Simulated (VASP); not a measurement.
# Ti3Ag (P4/mmm) in VASP: a series of runs, part 2 of 2

VASP 6.6.1. Earlier steps stand in the parts before.

## Step 5: Single point, r2SCAN

This run uses another cell than the first one, of 16.97 Å³/atom, 1.064 times its volume.

Input file POSCAR:

```
Ti3Ag
1.0
    4.0801348431      0.0000000000      0.0000000000
    0.0000000000      4.0801348431      0.0000000000
    0.0000000000      0.0000000000      4.0770559183
Ti Ag
3 1
Direct
    0.0000000000      0.5000000000      0.5000000000
    0.5000000000      0.0000000000      0.5000000000
    0.5000000000      0.5000000000      0.0000000000
    0.0000000000      0.0000000000      0.0000000000
```

Input file INCAR.step1:

```
ALGO = Normal ; EDIFF = 1E-4
ENCUT = 520 ; GGA = PE
ISMEAR = 0 ; LASPH = True
LCHARG = False ; LREAL = False
LWAVE = True ; NBANDS = 32
NELM = 100 ; PREC = Accurate
SIGMA = 0.1
```

Input file INCAR.step2:

```
ALGO = Normal ; EDIFF = 1E-6
ENCUT = 520 ; ISIF = 2
ISMEAR = 0 ; ISTART = 1
LASPH = True ; LCHARG = False
LMIXTAU = True ; LREAL = False
LWAVE = False ; METAGGA = R2SCAN
NBANDS = 32 ; NELM = 100
PREC = Accurate ; SIGMA = 0.1
```

Input file KPOINTS:

```
k-points
0
Gamma
  10 10 10
```

Potentials or basis: VASP PAW PBE potentials, release 64 (Ti_sv, Ag).

Run with:

```
$ cat potpaw_PBE.64/Ti_sv/POTCAR potpaw_PBE.64/Ag/POTCAR > POTCAR
$ cp INCAR.step1 INCAR
$ mpirun -np 1 vasp_std > vasp.out
$ cp INCAR.step2 INCAR
$ mpirun -np 1 vasp_std > vasp.out
```

OUTCAR:

```text
EDIFF = 1E-6
   ENCUT = 520
   ISIF = 2
   ISMEAR = 0
   ISTART = 1
   LASPH = True
   LREAL = False
   METAGGA = R2SCAN
   NELM = 100
   PREC = Accurate

 ion  position               nearest neighbor table
   1  0.000  0.500  0.500-   3 2.88   4 2.88   3 2.88   4 2.88   4 2.88   4 2.88   3 2.88   3 2.88
                             2 2.89   2 2.89   2 2.89   2 2.89
   2  0.500  0.000  0.500-   3 2.88   4 2.88   3 2.88   4 2.88   3 2.88   3 2.88   4 2.88   4 2.88
                             1 2.89   1 2.89   1 2.89   1 2.89
[... 1047 lines left out ...]
  --------------------------------------------------------------------------------------
  -------------------------------------------------------------------------------------
  Total        0.1552061      0.1552061      0.1715418      0.0000000      0.0000000      0.0000000
  in kB        3.6637324      3.6637324      4.0493445      0.0000000      0.0000000      0.0000000
  external PRESSURE =       3.7922698 kB  Pullay stress =       0.0000000 kB

 VOLUME and BASIS-vectors are now :
 -----------------------------------------------------------------------------
  energy-cutoff  :      520.00
  volume of cell :       67.87
      direct lattice vectors                 reciprocal lattice vectors
     4.080134843  0.000000000  0.000000000     0.245089939  0.000000000  0.000000000
     0.000000000  4.080134843  0.000000000     0.000000000  0.245089939  0.000000000
     0.000000000  0.000000000  4.077055918     0.000000000  0.000000000  0.245275027

 POSITION                                       TOTAL-FORCE (eV/Angst)
 -----------------------------------------------------------------------------------
      0.00000      2.04007      2.03853         0.000000      0.000000      0.000000
      2.04007      0.00000      2.03853         0.000000      0.000000      0.000000
      2.04007      2.04007      0.00000         0.000000      0.000000      0.000000
      0.00000      0.00000      0.00000         0.000000      0.000000      0.000000
 -----------------------------------------------------------------------------------
    total drift:                                0.000000      0.000000     -0.000000

  FREE ENERGIE OF THE ION-ELECTRON SYSTEM (eV)
  ---------------------------------------------------
  free  energy   TOTEN  =       -59.7663179198 eV

  energy  without entropy=      -59.7250616284  energy(sigma->0) =      -59.74568977
```

OUTCAR.step1:

```text
EDIFF = 1E-4
   ENCUT = 520
   GGA = PE
   ISMEAR = 0
[... 1074 lines left out ...]
      0.00000      2.04007      2.03853         0.000000      0.000000      0.000000
      2.04007      0.00000      2.03853         0.000000      0.000000      0.000000
      2.04007      2.04007      0.00000         0.000000      0.000000      0.000000
      0.00000      0.00000      0.00000         0.000000      0.000000      0.000000
 -----------------------------------------------------------------------------------
    total drift:                                0.000000      0.000000     -0.000000

  FREE ENERGIE OF THE ION-ELECTRON SYSTEM (eV)
  ---------------------------------------------------
  free  energy   TOTEN  =       -25.8609433205 eV

  energy  without entropy=      -25.8171831450  energy(sigma->0) =      -25.83906323
```

OSZICAR.step1:

```text
N       E                     dE             d eps       ncg     rms          rms(c)
DAV:   1     0.579350859227E+03    0.57935E+03   -0.23157E+04  8136   0.176E+03
DAV:   2     0.345568843517E+02   -0.54479E+03   -0.52748E+03  8304   0.525E+02
DAV:   3    -0.242187162092E+02   -0.58776E+02   -0.56733E+02 13520   0.150E+02
DAV:   4    -0.294931214956E+02   -0.52744E+01   -0.52018E+01 11624   0.425E+01
DAV:   5    -0.297502724924E+02   -0.25715E+00   -0.25695E+00 11360   0.777E+00    0.157E+01
DAV:   6    -0.258988345221E+02    0.38514E+01   -0.14554E+01  9232   0.311E+01    0.515E+00
DAV:   7    -0.258647322145E+02    0.34102E-01   -0.13494E+00 12280   0.781E+00    0.266E+00
DAV:   8    -0.258531038045E+02    0.11628E-01   -0.20116E-01 10016   0.388E+00    0.213E+00
DAV:   9    -0.259028082548E+02   -0.49704E-01   -0.21088E-01 10944   0.590E+00    0.198E+00
DAV:  10    -0.258615363047E+02    0.41272E-01   -0.15935E-01 11328   0.374E+00    0.230E-01
DAV:  11    -0.258606376778E+02    0.89863E-03   -0.14974E-02 10888   0.961E-01    0.113E-01
DAV:  12    -0.258608983873E+02   -0.26071E-03   -0.12560E-03 11168   0.251E-01    0.656E-02
DAV:  13    -0.258609433205E+02   -0.44933E-04   -0.16564E-04  6888   0.853E-02
   1 F= -.25860943E+02 E0= -.25839063E+02  d E =-.437602E-01
```

Run time: 6.7 min. Hardware: 1 thread of AMD EPYC 9R45 (Zen 5), shared host; peak memory 0.32 GiB.

Results:

| Property | Result |
| --- | --- |
| Free energy | -59.7663 eV |
| Pressure | 0.4 GPa |
| Band gap on the k mesh | none (metal or under the smearing width) |

Caveat: the PAW data sets were made with another functional, which shifts forces and pressure a little.

## Step 6: The runs side by side

| cell | k mesh | mesh quality | gap on the mesh (eV) | pressure (GPa) |
| --- | --- | --- | --- | --- |
| P4/mmm, 15.95 Å³/atom | 10 × 10 × 10 | not flagged | none | 9.0 |
| P4/mmm, 17.31 Å³/atom | 4 × 4 × 4 | coarse | none | -1.7 |
| P4/mmm, 16.97 Å³/atom | 10 × 10 × 10 | not flagged | none | 0.4 |

Alike in all rows: task single point; level r2SCAN; potentials or basis VASP PAW PBE potentials, release 64 (Ti_sv, Ag); no spin polarisation; cutoff (eV) 520; smearing gaussian 0.1 eV.

Caveats: some runs use coarse meshes; the PAW data sets were made with another functional, which shifts forces and pressure a little.

Total energies depend on the potentials used, so only differences within one code and one set of settings carry meaning.
